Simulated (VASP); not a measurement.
# LiNbO3 (P-1) in VASP: single point with LDA

Aim: the single point of LiNbO3 with LDA.

Program: VASP 6.6.1. These are calculated values, not measurements. Logs are shortened: lines on timing, memory, paths and dates and some standing lists are left out, and cuts for length are marked.

### 1 The cell of the first run

The typed cell holds 10 atoms: a = 5.438 Å, b = 5.364 Å, c = 5.401 Å, α = 55.44°, β = 57.83°, γ = 56.65°.

### 2 Single point, LDA (strain +0.0525 x Voigt [0, 0, 0, 0, 0, 1])

INCAR reads:

```
SYSTEM = LiNbO3
PREC     = Accurate       ! precision mode
ENCUT    = 520            ! plane-wave cutoff, eV
EDIFF    = 1E-7           ! SCF threshold, eV
ISMEAR   = 0              ! smearing method
SIGMA    = 0.05           ! smearing width, eV
LREAL    = .FALSE.        ! projectors in reciprocal space
LASPH    = .TRUE.         ! aspherical terms in the spheres
NELM     = 60             ! most SCF steps
ALGO     = Normal         ! electronic algorithm
ISIF     = 2              ! what is computed and relaxed
LWAVE    = .FALSE.        ! write WAVECAR
LCHARG   = .FALSE.        ! write CHGCAR
NBANDS   = 45             ! bands
```

KPOINTS reads:

```
regular mesh
0
G
  6 6 6
  0 0 0
```

POSCAR reads:

```
LiNbO3
1.0
    2.6008624639      1.5464442336      4.5184286557
   -2.5232049443      1.4119374641      4.5184286557
   -0.0776575196     -2.9583816974      4.5184286558
Li Nb O
2 2 6
Direct
    0.2500000000      0.2500000000      0.2500000000
    0.7500000000      0.7500000000      0.7500000000
    0.0000000000      0.0000000000      0.0000000000
    0.5000000000      0.5000000000      0.5000000000
    0.1254341576      0.3745658424      0.7500000000
    0.7500000000      0.1254341576      0.3745658424
    0.3745658424      0.7500000000      0.1254341576
    0.8745658424      0.6254341576      0.2500000000
    0.2500000000      0.8745658424      0.6254341576
    0.6254341576      0.2500000000      0.8745658424
```

Potentials or basis: VASP PAW LDA potentials, release 64 (Li_sv, Nb_sv, O).

The run is started by

```bash
cat potpaw_LDA.64/Li_sv/POTCAR potpaw_LDA.64/Nb_sv/POTCAR potpaw_LDA.64/O/POTCAR > POTCAR
mpirun -np 1 vasp_std > vasp.out
```

OUTCAR:

```text
SYSTEM = LiNbO3
   PREC = Accurate
   ENCUT = 520
   EDIFF = 1E-7
   ISMEAR = 0
   LREAL = .FALSE.
   LASPH = .TRUE.
   NELM = 60
   ISIF = 2

 ion  position               nearest neighbor table
   1  0.250  0.250  0.250-   9 1.88   8 1.92  10 1.97
   2  0.750  0.750  0.750-   6 1.88   5 1.92   7 1.97
   3  0.000  0.000  0.000-   5 1.94   8 1.94   7 1.96  10 1.96   9 2.00   6 2.00
   4  0.500  0.500  0.500-   7 1.93  10 1.93   9 1.98   6 1.98   5 1.99   8 1.99
   5  0.125  0.375  0.750-   2 1.92   3 1.94   4 1.99
   6  0.750  0.125  0.375-   2 1.88   4 1.98   3 2.00
   7  0.375  0.750  0.125-   4 1.93   3 1.96   2 1.97
   8  0.875  0.625  0.250-   1 1.92   3 1.94   4 1.99
   9  0.250  0.875  0.625-   1 1.88   4 1.98   3 2.00
  10  0.625  0.250  0.875-   4 1.93   3 1.96   1 1.97

  LATTYP: Found a triclinic cell.
 ALAT       =     8.8622338778
 B/A-ratio  =     0.5650982353
 C/A-ratio  =     0.6136184522
 COS(alpha) =     0.0146113241
 COS(beta)  =     0.3410258905
 COS(gamma) =     0.8431644640

  Lattice vectors:

 A1 = (   4.9687523690,  -5.7822566256,  -4.5184286556)
 A2 = (   2.4455474247,  -4.3703191615,   0.0000000001)
 A3 = (  -2.6008624639,  -1.5464442336,  -4.5184286557)

Analysis of symmetry for initial positions (statically):
=====================================================================
 Subroutine PRICEL returns:
 Original cell was already a primitive cell.

 Routine SETGRP: Setting up the symmetry group for a
 triclinic supercell.

 Subroutine GETGRP returns: Found  2 space group operations
 (whereof  2 operations were pure point group operations)
 out of a pool of  2 trial point group operations.

The static configuration has the point symmetry S_2 .

Analysis of symmetry for dynamics (positions and initial velocities):
=====================================================================
 Subroutine PRICEL returns:
 Original cell was already a primitive cell.

 Routine SETGRP: Setting up the symmetry group for a
 triclinic supercell.

 Subroutine GETGRP returns: Found  2 space group operations
 (whereof  2 operations were pure point group operations)
 out of a pool of  2 trial point group operations.

The dynamic configuration has the point symmetry S_2 .

 Subroutine INISYM returns: Found  2 space group operations
 (whereof  2 operations are pure point group operations),
 and found     1 'primitive' translations

----------------------------------------------------------------------------------------

                                     Primitive cell

  volume of cell :     102.6711

  direct lattice vectors                    reciprocal lattice vectors
     2.600862464  1.546444234  4.518428656     0.192332295  0.107625492  0.073771959
    -2.523204944  1.411937464  4.518428656    -0.198251770  0.117878323  0.073771959
    -0.077657520 -2.958381697  4.518428656     0.005919475 -0.225503815  0.073771959

  length of vectors
     5.438030235  5.364357194  5.401319327     0.232416135  0.242159793  0.237337971

  position of ions in fractional coordinates (direct lattice)
     0.250000000  0.250000000  0.250000000
     0.750000000  0.750000000  0.750000000
     0.000000000  0.000000000  0.000000000
     0.500000000  0.500000000  0.500000000
     0.125434158  0.374565842  0.750000000
     0.750000000  0.125434158  0.374565842
     0.374565842  0.750000000  0.125434158
     0.874565842  0.625434158  0.250000000
     0.250000000  0.874565842  0.625434158
     0.625434158  0.250000000  0.874565842

  ion indices of the primitive-cell ions
   primitive index   ion index
                 1           1
                 2           2
                 3           3
                 4           4
                 5           5
                 6           6
                 7           7
                 8           8
                 9           9
                10          10

----------------------------------------------------------------------------------------

 KPOINTS: regular mesh

Automatic generation of k-mesh.
 Grid dimensions read from file:
 generate k-points for:    6    6    6

 Generating k-lattice:

  Cartesian coordinates                     Fractional coordinates (reciprocal lattice)
     0.032055382  0.017937582  0.012295326     0.166666667  0.000000000  0.000000000
    -0.033041962  0.019646387  0.012295326     0.000000000  0.166666667 -0.000000000
     0.000986579 -0.037583969  0.012295326     0.000000000  0.000000000  0.166666667

  Length of vectors
     0.038736023  0.040359965  0.039556329

  Shift w.r.t. Gamma in fractional coordinates (k-lattice)
     0.000000000  0.000000000  0.000000000

 Subroutine IBZKPT returns following result:
 ===========================================

 Found    112 irreducible k-points:

 Following reciprocal coordinates:
            Coordinates               Weight
  0.000000  0.000000  0.000000      1.000000
  0.166667  0.000000 -0.000000      2.000000
  0.333333  0.000000 -0.000000      2.000000
  0.500000  0.000000  0.000000      1.000000
  0.000000  0.166667  0.000000      2.000000
  0.166667  0.166667  0.000000      2.000000
[... 16 lines left out ...]
  0.333333  0.000000  0.166667      2.000000
  0.500000  0.000000  0.166667      2.000000
 [... further k-points ...]
   k-points           NKPTS =    112   k-points in BZ     NKDIM =    112   number of bands    NBANDS=     45
   number of dos      NEDOS =    301   number of ions     NIONS =     10
   total plane-waves  NPLWV =  64000
   dimension x,y,z NGX =    40 NGY =   40 NGZ =   40
   dimension x,y,z NGXF=    80 NGYF=   80 NGZF=   80
   ions per type =               2   2   6
   NGX,Y,Z   is equivalent  to a cutoff of  12.23, 12.40, 12.31 a.u.
   NGXF,Y,Z  is equivalent  to a cutoff of  24.46, 24.79, 24.62 a.u.
 SYSTEM =  LiNbO3
   PREC   = accura    normal or accurate (medium, high low for compatibility)
   ISTART =      0    job   : 0-new  1-cont  2-samecut
   ICHARG =      2    charge: 1-file 2-atom 10-const
   ISPIN  =      1    spin polarized calculation?
   LNONCOLLINEAR =      F non collinear calculations
   LSORBIT =      F    spin-orbit coupling
   LASPH  =      T    aspherical Exc in radial PAW
   ENCUT  =  520.0 eV  38.22 Ry    6.18 a.u.  10.11  9.97 10.04*2*pi/ulx,y,z
   NELM   =     60;   NELMIN=  2; NELMDL= -5     # of ELM steps
   EDIFF  = 0.1E-06   stopping-criterion for ELM
   LREAL  =      F    real-space projection
   EDIFFG = 0.1E-05   stopping-criterion for IOM
   NSW    =      0    number of steps for IOM
   IBRION =     -1    ionic relax: 0-MD 1-quasi-New 2-CG
   NFREE  =      0    steps in history (QN), initial steepest desc. (CG)
   ISIF   =      2    stress and relaxation
   ISYM   =      2    0-nonsym 1-usesym 2-fastsym
   POTIM  = 0.5000    time-step for ionic-motion
   TEBEG  =    0.0;   TEEND  =   0.0 temperature during run
   PSTRESS=    0.0 pullay stress
   NELECT =      68.0000    total number of electrons
   NUPDOWN=      -1.0000    fix difference up-down
   EMIN   =  10.00;   EMAX   =-10.00  energy-range for DOS
   EFERMI =   0.00;   METHOD = LEGACY
   ISMEAR =     0;   SIGMA  =   0.05  broadening in eV -4-tet -1-fermi 0-gaus
   EFERMI_NEDOS =   21; number of points for ismear=-14 and -15
   IALGO  =     38    algorithm
   IMIX   =      4    mixing-type and parameters
     AMIX     =   0.40;   BMIX     =  1.00
     AMIX_MAG =   1.60;   BMIX_MAG =  1.00
  volume/ion in A,a.u.               =      10.27        69.29
  Fermi-wavevector in a.u.,A,eV,Ry     =   1.427014  2.696666 27.706496  2.036370
  Thomas-Fermi vector in A             =   2.547229
   LORBIT       =      0    0 simple, 1 ext, 2 COOP (PROOUT), +10 PAW based schemes
   GGA     = CA    functional components
   LHFCALC =     F    Hartree Fock is set to
   AEXX    =    0.0000 exact exchange contribution
   IVDW    =     0    specifies the selected vdW correction
   LEPSILON=     F    determine dielectric tensor
   LRPA    =     F    only Hartree local field effects (RPA)
 non-spin polarized calculation
 Gauss-broadening in eV      SIGMA  =   0.05
  energy-cutoff  :      520.00
  volume of cell :      102.67
 maximum number of plane-waves:      2786
   NGX = 21   NGY = 19   NGZ = 21

 number of electron      67.9999989 magnetization

 Free energy of the ion-electron system (eV)
  ---------------------------------------------------
  ext. energy  EPLUGINS =         0.00000000
  ---------------------------------------------------
  free energy    TOTEN  =       -87.24198152 eV

  energy without entropy =      -87.24198152  energy(sigma->0) =      -87.24198152

 E-fermi :   4.1715     XC(G=0): -11.5098

 val. band max:        3.8211095717   @ k =   0.0000   0.0000   0.0000
 cond. band min:       6.3800029359   @ k =   0.5000   0.5000  -0.0000
 fundamental gap:      2.5588933642
 Fermi energy:         4.1714659921

 k-point     1 :       0.0000    0.0000    0.0000
  band No.  band energies     occupation
      1     -50.1626      2.00000
      2     -50.1430      2.00000
      3     -37.7625      2.00000
      4     -37.7596      2.00000
      5     -26.7137      2.00000
      6     -26.6473      2.00000
[... 37 lines left out ...]
     44      14.6976      0.00000
     45      14.9764      0.00000

 k-point     2 :       0.1667    0.0000   -0.0000
  band No.  band energies     occupation
      1     -50.1613      2.00000
      2     -50.1443      2.00000
      3     -37.7624      2.00000
      4     -37.7598      2.00000
      5     -26.6991      2.00000
      6     -26.6349      2.00000
[... 37 lines left out ...]
     44      14.5190      0.00000
     45      14.5741      0.00000

 k-point     3 :       0.3333    0.0000   -0.0000
  band No.  band energies     occupation
      1     -50.1577      2.00000
      2     -50.1479      2.00000
      3     -37.7619      2.00000
      4     -37.7603      2.00000
      5     -26.6592      2.00000
      6     -26.6023      2.00000
[... 997 lines left out ...]
     44      13.6930      0.00000
     45      14.3593      0.00000

 k-point    24 :       0.5000    0.0000    0.1667
  band No.  band energies     occupation
      1     -50.1537      2.00000
      2     -50.1518      2.00000
      3     -37.7613      2.00000
      4     -37.7610      2.00000
      5     -26.6691      2.00000
      6     -26.6124      2.00000
[... 37 lines left out ...]
     44      13.4526      0.00000
     45      13.9597      0.00000

 [... further k-points ...]

------------------------ aborting loop because EDIFF is reached ----------------------------------------

  FORCE on cell =-STRESS in cart. coord.  units (eV):
  Direction    XX          YY          ZZ          XY          YZ          ZX
  --------------------------------------------------------------------------------------
  -------------------------------------------------------------------------------------
  Total        0.3917797      0.3357336      0.3089286     -4.2481508     -0.0259991      1.2917913
  in kB        6.1137009      5.2391041      4.8208136    -66.2921543     -0.4057145     20.1583308
  external PRESSURE =       5.3912062 kB  Pullay stress =       0.0000000 kB

 VOLUME and BASIS-vectors are now :
 -----------------------------------------------------------------------------
  energy-cutoff  :      520.00
  volume of cell :      102.67
      direct lattice vectors                 reciprocal lattice vectors
     2.600862464  1.546444234  4.518428656     0.192332295  0.107625492  0.073771959
    -2.523204944  1.411937464  4.518428656    -0.198251770  0.117878323  0.073771959
    -0.077657520 -2.958381697  4.518428656     0.005919475 -0.225503815  0.073771959

 POSITION                                       TOTAL-FORCE (eV/Angst)
 -----------------------------------------------------------------------------------
     -0.00000      0.00000      3.38882        -0.019229      0.130764     -0.000037
     -0.00000      0.00000     10.16646         0.019229     -0.130764      0.000037
      0.00000      0.00000      0.00000         0.000000      0.000000      0.000000
     -0.00000      0.00000      6.77764         0.000000      0.000000      0.000000
     -0.67711     -1.49595      5.64804        -0.028352      0.289665      0.198921
      1.60506      0.22883      5.64804         0.027515      0.186118     -0.070126
     -0.92795      1.26712      5.64804        -0.069609      0.227926     -0.131987
      0.67711      1.49595      7.90725         0.028352     -0.289665     -0.198921
     -1.60506     -0.22883      7.90725        -0.027515     -0.186118      0.070126
      0.92795     -1.26712      7.90725         0.069609     -0.227926      0.131987
 -----------------------------------------------------------------------------------
    total drift:                                0.000000      0.000000      0.000000

  FREE ENERGIE OF THE ION-ELECTRON SYSTEM (eV)
  ---------------------------------------------------
  free  energy   TOTEN  =       -87.2419815213 eV

  energy  without entropy=      -87.2419815213  energy(sigma->0) =      -87.24198152
```

It took 8.8 min on 1 thread of AMD EPYC 9R14 (Zen 4), shared host; peak memory 0.45 GiB.

Results:

- Free energy: -87.2420 eV
- Largest force: 0.353 eV/Å
- Band gap on the k mesh: 2.56 eV (least direct gap 2.59 eV)

Forces on the atoms (eV/Å):
```
Li  -0.019  0.131  0.000
Li   0.019 -0.131  0.000
Nb   0.000  0.000  0.000
Nb   0.000  0.000  0.000
O   -0.028  0.290  0.199
O    0.028  0.186 -0.070
O   -0.070  0.228 -0.132
O    0.028 -0.290 -0.199
O   -0.028 -0.186  0.070
O    0.070 -0.228  0.132
```

Levels at points of the mesh, in eV from the valence-band top:
| k point | band 30 | band 31 | band 32 | band 33 | band 34 | band 35 | band 36 | band 37 | band 38 | band 39 |
| --- | --- | --- | --- | --- | --- | --- | --- | --- | --- | --- |
| (0.00, 0.00, 0.00) | -0.40 | -0.30 | -0.26 | -0.22 | 0.00 | 2.59 | 2.64 | 2.80 | 4.78 | 4.85 |
| (0.50, 0.00, 0.00) | -0.56 | -0.36 | -0.24 | -0.21 | -0.20 | 4.23 | 4.23 | 4.29 | 4.30 | 4.54 |
| (0.00, 0.50, 0.00) | -0.52 | -0.47 | -0.46 | -0.31 | -0.16 | 4.13 | 4.19 | 4.30 | 4.35 | 4.42 |
| (0.50, 0.50, 0.00) | -1.11 | -0.90 | -0.51 | -0.36 | -0.29 | 2.56 | 3.67 | 4.02 | 4.46 | 5.21 |
| (0.00, 0.00, 0.50) | -0.51 | -0.41 | -0.35 | -0.30 | -0.12 | 4.16 | 4.22 | 4.29 | 4.32 | 4.44 |
| (0.50, 0.00, 0.50) | -1.12 | -0.91 | -0.52 | -0.34 | -0.21 | 2.56 | 3.69 | 3.95 | 4.42 | 5.33 |
| (0.00, 0.50, 0.50) | -1.09 | -0.92 | -0.48 | -0.41 | -0.40 | 2.59 | 3.62 | 4.13 | 4.53 | 5.08 |
| (0.50, 0.50, 0.50) | -0.66 | -0.39 | -0.37 | -0.32 | -0.30 | 4.22 | 4.23 | 4.54 | 4.55 | 4.69 |

Caveat: the cell differs from its parent crystal (strain +0.0525 x Voigt [0, 0, 0, 0, 0, 1]); the cutoff is under 1.25 times the usual one of these potentials, so pressure, stress and relaxed cells hold a basis-set (Pulay) error. A k mesh can miss the band edges.
